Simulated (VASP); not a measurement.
# SrCu2Sb2 (P4/nmm) in VASP: single point with PBEsol

Aim: the single point of SrCu2Sb2 with PBEsol.

Program: VASP 6.6.1. These are calculated values, not measurements. Logs are shortened: lines on timing, memory, paths and dates and some standing lists are left out, and cuts for length are marked.

### 1 The cell of the first run

The structure is tetragonal, space group P4/nmm (No. 129). Conventional cell: a = 4.520 Å, b = 4.520 Å, c = 10.645 Å, α = 90.00°, β = 90.00°, γ = 90.00°. Within 4.6 Å of Sr (site symmetry 4mm) lie 9 Cu at 3.39 to 4.21 Å and 9 Sb at 3.40 to 3.89 Å and 4 Sr at 4.52 Å. Cu (site symmetry 4mm) has 5 Sb at 2.54 to 2.67 Å and 4 Sr at 3.48 Å within 3.5 Å. Within 3.5 Å of Cu (site symmetry -4m2) lie 4 Sb at 2.64 Å and 4 Cu at 3.20 Å and 4 Sr at 3.39 Å. Sb (site symmetry 4mm) has 5 Cu at 2.54 to 2.64 Å and 4 Sr at 3.40 Å within 3.4 Å. Sb (site symmetry -4m2) has 4 Cu at 2.67 Å and 4 Sb at 3.20 Å and 4 Sr at 3.60 Å within 3.6 Å.

### 2 Single point, PBEsol

INCAR

```
PREC = Accurate
ENCUT = 520
EDIFF = 1E-7
ISMEAR = 0
SIGMA = 0.1
LREAL = F
LASPH = T
NELM = 100
ALGO = Normal
ISIF = 2
LWAVE = F
LCHARG = T
GGA = PS
LELF = T
LVHAR = T
NBANDS = 53
```

KPOINTS

```
Automatic mesh
0
Gamma
  8 8 4
```

POSCAR

```
SrCu2Sb2
1.0
    4.5197754589      0.0000000000      0.0000000000
    0.0000000000      4.5197754589      0.0000000000
    0.0000000000      0.0000000000     10.6453543412
Sr Cu Sb
2 4 4
Direct
    0.5000000000      0.0000000000      0.2371247601
    0.0000000000      0.5000000000      0.7628752399
    0.5000000000      0.0000000000      0.6329331890
    0.0000000000      0.0000000000      0.0000000000
    0.0000000000      0.5000000000      0.3670668110
    0.5000000000      0.5000000000      0.0000000000
    0.0000000000      0.5000000000      0.1285401513
    0.5000000000      0.5000000000      0.5000000000
    0.0000000000      0.0000000000      0.5000000000
    0.5000000000      0.0000000000      0.8714598487
```

Potentials or basis: VASP PAW PBE potentials, release 64 (Sr_sv, Cu, Sb).

On the command line:

```bash
> cat potpaw_PBE.64/Sr_sv/POTCAR potpaw_PBE.64/Cu/POTCAR potpaw_PBE.64/Sb/POTCAR > POTCAR
> mpirun -np 1 vasp_std > vasp.out
```

OUTCAR:

```text
PREC = Accurate
   ENCUT = 520
   EDIFF = 1E-7
   ISMEAR = 0
   LREAL = F
   LASPH = T
   NELM = 100
   ISIF = 2
   GGA = PS

 ion  position               nearest neighbor table
   1  0.500  0.000  0.237-   4 3.39   6 3.39   6 3.39   4 3.39   7 3.40   7 3.40   7 3.40   7 3.40
                             5 3.48   5 3.48   5 3.48   5 3.48   8 3.60   9 3.60   9 3.60   8 3.60
   2  0.000  0.500  0.763-   4 3.39   6 3.39   4 3.39   6 3.39  10 3.40  10 3.40  10 3.40  10 3.40
                             3 3.48   3 3.48   3 3.48   3 3.48   8 3.60   9 3.60   8 3.60   9 3.60
   3  0.500  0.000  0.633-  10 2.54   9 2.67   8 2.67   8 2.67   9 2.67   2 3.48   2 3.48   2 3.48
                             2 3.48
   4  0.000  0.000  0.000-   7 2.64  10 2.64   7 2.64  10 2.64   2 3.39   1 3.39   1 3.39   2 3.39

   5  0.000  0.500  0.367-   7 2.54   8 2.67   9 2.67   9 2.67   8 2.67   1 3.48   1 3.48   1 3.48
                             1 3.48
   6  0.500  0.500  0.000-   7 2.64  10 2.64  10 2.64   7 2.64   1 3.39   1 3.39   2 3.39   2 3.39

   7  0.000  0.500  0.129-   5 2.54   4 2.64   6 2.64   4 2.64   6 2.64   1 3.40   1 3.40   1 3.40
                             1 3.40   2 3.89
   8  0.500  0.500  0.500-   3 2.67   5 2.67   3 2.67   5 2.67   9 3.20   9 3.20   9 3.20   9 3.20
                             2 3.60   1 3.60   2 3.60   1 3.60
   9  0.000  0.000  0.500-   3 2.67   5 2.67   5 2.67   3 2.67   8 3.20   8 3.20   8 3.20   8 3.20
                             1 3.60   2 3.60   2 3.60   1 3.60
  10  0.500  0.000  0.871-   3 2.54   4 2.64   6 2.64   6 2.64   4 2.64   2 3.40   2 3.40   2 3.40
                             2 3.40   1 3.89

  LATTYP: Found a simple tetragonal cell.
 ALAT       =     4.5197754589
 C/A-ratio  =     2.3552838936

  Lattice vectors:

 A1 = (   4.5197754589,   0.0000000000,   0.0000000000)
 A2 = (   0.0000000000,   4.5197754589,   0.0000000000)
 A3 = (   0.0000000000,   0.0000000000,  10.6453543412)

Analysis of symmetry for initial positions (statically):
=====================================================================
 Subroutine PRICEL returns:
 Original cell was already a primitive cell.

 Routine SETGRP: Setting up the symmetry group for a
 simple tetragonal supercell.

 Subroutine GETGRP returns: Found 16 space group operations
 (whereof  8 operations were pure point group operations)
 out of a pool of 16 trial point group operations.

The static configuration has the point symmetry D_2d.
 The point group associated with its full space group is D_4h.

Analysis of symmetry for dynamics (positions and initial velocities):
=====================================================================
 Subroutine PRICEL returns:
 Original cell was already a primitive cell.

 Routine SETGRP: Setting up the symmetry group for a
 simple tetragonal supercell.

 Subroutine GETGRP returns: Found 16 space group operations
 (whereof  8 operations were pure point group operations)
 out of a pool of 16 trial point group operations.

The dynamic configuration has the point symmetry D_2d.
 The point group associated with its full space group is D_4h.

 Subroutine INISYM returns: Found 16 space group operations
 (whereof  8 operations are pure point group operations),
 and found     1 'primitive' translations

----------------------------------------------------------------------------------------

                                     Primitive cell

  volume of cell :     217.4672

  direct lattice vectors                    reciprocal lattice vectors
     4.519775459  0.000000000  0.000000000     0.221249929  0.000000000  0.000000000
     0.000000000  4.519775459  0.000000000     0.000000000  0.221249929  0.000000000
     0.000000000  0.000000000 10.645354341     0.000000000  0.000000000  0.093937690

  length of vectors
     4.519775459  4.519775459 10.645354341     0.221249929  0.221249929  0.093937690

  position of ions in fractional coordinates (direct lattice)
     0.500000000  0.000000000  0.237124760
     0.000000000  0.500000000  0.762875240
     0.500000000  0.000000000  0.632933189
     0.000000000  0.000000000  0.000000000
     0.000000000  0.500000000  0.367066811
     0.500000000  0.500000000  0.000000000
     0.000000000  0.500000000  0.128540151
     0.500000000  0.500000000  0.500000000
     0.000000000  0.000000000  0.500000000
     0.500000000  0.000000000  0.871459849

  ion indices of the primitive-cell ions
   primitive index   ion index
                 1           1
                 2           2
                 3           3
                 4           4
                 5           5
                 6           6
                 7           7
                 8           8
                 9           9
                10          10

----------------------------------------------------------------------------------------

 KPOINTS: Automatic mesh

Automatic generation of k-mesh.
 Grid dimensions read from file:
 generate k-points for:    8    8    4

 Generating k-lattice:

  Cartesian coordinates                     Fractional coordinates (reciprocal lattice)
     0.027656241  0.000000000  0.000000000     0.125000000  0.000000000  0.000000000
     0.000000000  0.027656241  0.000000000     0.000000000  0.125000000  0.000000000
     0.000000000  0.000000000  0.023484423     0.000000000  0.000000000  0.250000000

  Length of vectors
     0.027656241  0.027656241  0.023484423

  Shift w.r.t. Gamma in fractional coordinates (k-lattice)
     0.000000000  0.000000000  0.000000000

 Subroutine IBZKPT returns following result:
 ===========================================

 Found     45 irreducible k-points:

 Following reciprocal coordinates:
            Coordinates               Weight
  0.000000  0.000000  0.000000      1.000000
  0.125000  0.000000  0.000000      4.000000
  0.250000  0.000000  0.000000      4.000000
  0.375000  0.000000  0.000000      4.000000
  0.500000  0.000000  0.000000      2.000000
  0.125000  0.125000  0.000000      4.000000
[... 16 lines left out ...]
  0.375000  0.125000  0.250000     16.000000
  0.500000  0.125000  0.250000      8.000000
 [... further k-points ...]
   k-points           NKPTS =     45   k-points in BZ     NKDIM =     45   number of bands    NBANDS=     53
   number of dos      NEDOS =    301   number of ions     NIONS =     10
   total plane-waves  NPLWV = 103680
   dimension x,y,z NGX =    36 NGY =   36 NGZ =   80
   dimension x,y,z NGXF=    72 NGYF=   72 NGZF=  160
   ions per type =               2   4   4
   NGX,Y,Z   is equivalent  to a cutoff of  13.24, 13.24, 12.49 a.u.
   NGXF,Y,Z  is equivalent  to a cutoff of  26.48, 26.48, 24.99 a.u.
 SYSTEM =  unknown system
   PREC   = accura    normal or accurate (medium, high low for compatibility)
   ISTART =      0    job   : 0-new  1-cont  2-samecut
   ICHARG =      2    charge: 1-file 2-atom 10-const
   ISPIN  =      1    spin polarized calculation?
   LNONCOLLINEAR =      F non collinear calculations
   LSORBIT =      F    spin-orbit coupling
   LASPH  =      T    aspherical Exc in radial PAW
   ENCUT  =  520.0 eV  38.22 Ry    6.18 a.u.   8.40  8.40 19.79*2*pi/ulx,y,z
   NELM   =    100;   NELMIN=  2; NELMDL= -5     # of ELM steps
   EDIFF  = 0.1E-06   stopping-criterion for ELM
   LREAL  =      F    real-space projection
   EDIFFG = 0.1E-05   stopping-criterion for IOM
   NSW    =      0    number of steps for IOM
   IBRION =     -1    ionic relax: 0-MD 1-quasi-New 2-CG
   NFREE  =      0    steps in history (QN), initial steepest desc. (CG)
   ISIF   =      2    stress and relaxation
   ISYM   =      2    0-nonsym 1-usesym 2-fastsym
   POTIM  = 0.5000    time-step for ionic-motion
   TEBEG  =    0.0;   TEEND  =   0.0 temperature during run
   PSTRESS=    0.0 pullay stress
   NELECT =      84.0000    total number of electrons
   NUPDOWN=      -1.0000    fix difference up-down
   EMIN   =  10.00;   EMAX   =-10.00  energy-range for DOS
   EFERMI =   0.00;   METHOD = LEGACY
   ISMEAR =     0;   SIGMA  =   0.10  broadening in eV -4-tet -1-fermi 0-gaus
   EFERMI_NEDOS =   21; number of points for ismear=-14 and -15
   IALGO  =     38    algorithm
   IMIX   =      4    mixing-type and parameters
     AMIX     =   0.40;   BMIX     =  1.00
     AMIX_MAG =   1.60;   BMIX_MAG =  1.00
  volume/ion in A,a.u.               =      21.75       146.75
  Fermi-wavevector in a.u.,A,eV,Ry     =   1.192257  2.253040 19.340374  1.421477
  Thomas-Fermi vector in A             =   2.328300
   LORBIT       =      0    0 simple, 1 ext, 2 COOP (PROOUT), +10 PAW based schemes
   GGA     = PS    functional components
   LHFCALC =     F    Hartree Fock is set to
   AEXX    =    0.0000 exact exchange contribution
   IVDW    =     0    specifies the selected vdW correction
   LEPSILON=     F    determine dielectric tensor
   LRPA    =     F    only Hartree local field effects (RPA)
 non-spin polarized calculation
 Gauss-broadening in eV      SIGMA  =   0.10
  energy-cutoff  :      520.00
  volume of cell :      217.47
 maximum number of plane-waves:      5888
 NGX is ok and might be reduce to    36
   NGX = 17   NGY = 17   NGZ = 39

 number of electron      84.0000029 magnetization

 Free energy of the ion-electron system (eV)
  ---------------------------------------------------
  ext. energy  EPLUGINS =         0.00000000
  ---------------------------------------------------
  free energy    TOTEN  =       -43.72754426 eV

  energy without entropy =      -43.71082942  energy(sigma->0) =      -43.71918684

 E-fermi :   6.7517     XC(G=0): -10.5467

 val. band max:        6.7178250229   @ k =   0.3750   0.0000   0.5000
 cond. band min:       6.7632890959   @ k =   0.3750   0.0000   0.2500
 fundamental gap:      0.0454640730
 Fermi energy:         6.7517341903

 k-point     1 :       0.0000    0.0000    0.0000
  band No.  band energies     occupation
      1     -28.6356      2.00000
      2     -28.6354      2.00000
      3     -10.7898      2.00000
      4     -10.7558      2.00000
      5     -10.6750      2.00000
      6     -10.6750      2.00000
[... 45 lines left out ...]
     52      10.3488      0.00000
     53      10.6486      0.00000
[... 1286 lines left out ...]
     52      10.5899      0.00000
     53      11.1685      0.00000

 [... further k-points ...]

------------------------ aborting loop because EDIFF is reached ----------------------------------------

  FORCE on cell =-STRESS in cart. coord.  units (eV):
  Direction    XX          YY          ZZ          XY          YZ          ZX
  --------------------------------------------------------------------------------------
  -------------------------------------------------------------------------------------
  Total        0.4065417      0.4065417      0.4305420      0.0000000      0.0000000      0.0000000
  in kB        2.9951725      2.9951725      3.1719935      0.0000000      0.0000000      0.0000000
  external PRESSURE =       3.0541128 kB  Pullay stress =       0.0000000 kB

 VOLUME and BASIS-vectors are now :
 -----------------------------------------------------------------------------
  energy-cutoff  :      520.00
  volume of cell :      217.47
      direct lattice vectors                 reciprocal lattice vectors
     4.519775459  0.000000000  0.000000000     0.221249929  0.000000000  0.000000000
     0.000000000  4.519775459  0.000000000     0.000000000  0.221249929  0.000000000
     0.000000000  0.000000000 10.645354341     0.000000000  0.000000000  0.093937690

 POSITION                                       TOTAL-FORCE (eV/Angst)
 -----------------------------------------------------------------------------------
      2.25989      0.00000      2.52428         0.000000      0.000000      0.004187
      0.00000      2.25989      8.12108        -0.000000     -0.000000     -0.004187
      2.25989      0.00000      6.73780        -0.000000     -0.000000      0.014140
      0.00000      0.00000      0.00000         0.000000      0.000000     -0.000000
      0.00000      2.25989      3.90756         0.000000     -0.000000     -0.014140
      2.25989      2.25989      0.00000         0.000000     -0.000000     -0.000000
      0.00000      2.25989      1.36836         0.000000     -0.000000      0.008554
      2.25989      2.25989      5.32268         0.000000     -0.000000     -0.000000
      0.00000      0.00000      5.32268         0.000000      0.000000     -0.000000
      2.25989      0.00000      9.27700         0.000000     -0.000000     -0.008554
 -----------------------------------------------------------------------------------
    total drift:                                0.000000      0.000000     -0.000000

  FREE ENERGIE OF THE ION-ELECTRON SYSTEM (eV)
  ---------------------------------------------------
  free  energy   TOTEN  =       -43.7275442633 eV

  energy  without entropy=      -43.7108294212  energy(sigma->0) =      -43.71918684
```

Wall time 8.4 min (1 thread of Intel Xeon Platinum 8488C (Sapphire Rapids), shared host); peak memory 0.62 GiB.

What came out:

```
Free energy            : -43.7275 eV
Pressure               : 0.3 GPa
Largest force          : 0.014 eV/Å
Band gap on the k mesh : zero (bands 42 and 43 overlap by 1.06 eV)
```

Forces in eV/Å, atoms in the order of the input:
```
Sr   0.000  0.000  0.004
Sr   0.000  0.000 -0.004
Cu   0.000  0.000  0.014
Cu   0.000  0.000  0.000
Cu   0.000  0.000 -0.014
Cu   0.000  0.000  0.000
Sb   0.000  0.000  0.009
Sb   0.000  0.000  0.000
Sb   0.000  0.000  0.000
Sb   0.000  0.000 -0.009
```

Caveat: the PAW data sets were made with another functional, which shifts forces and pressure a little; spin-orbit coupling is left out, which moves the levels of the heavy elements.

The gap in the log of VASP goes by the Fermi energy; the results here count the filled bands.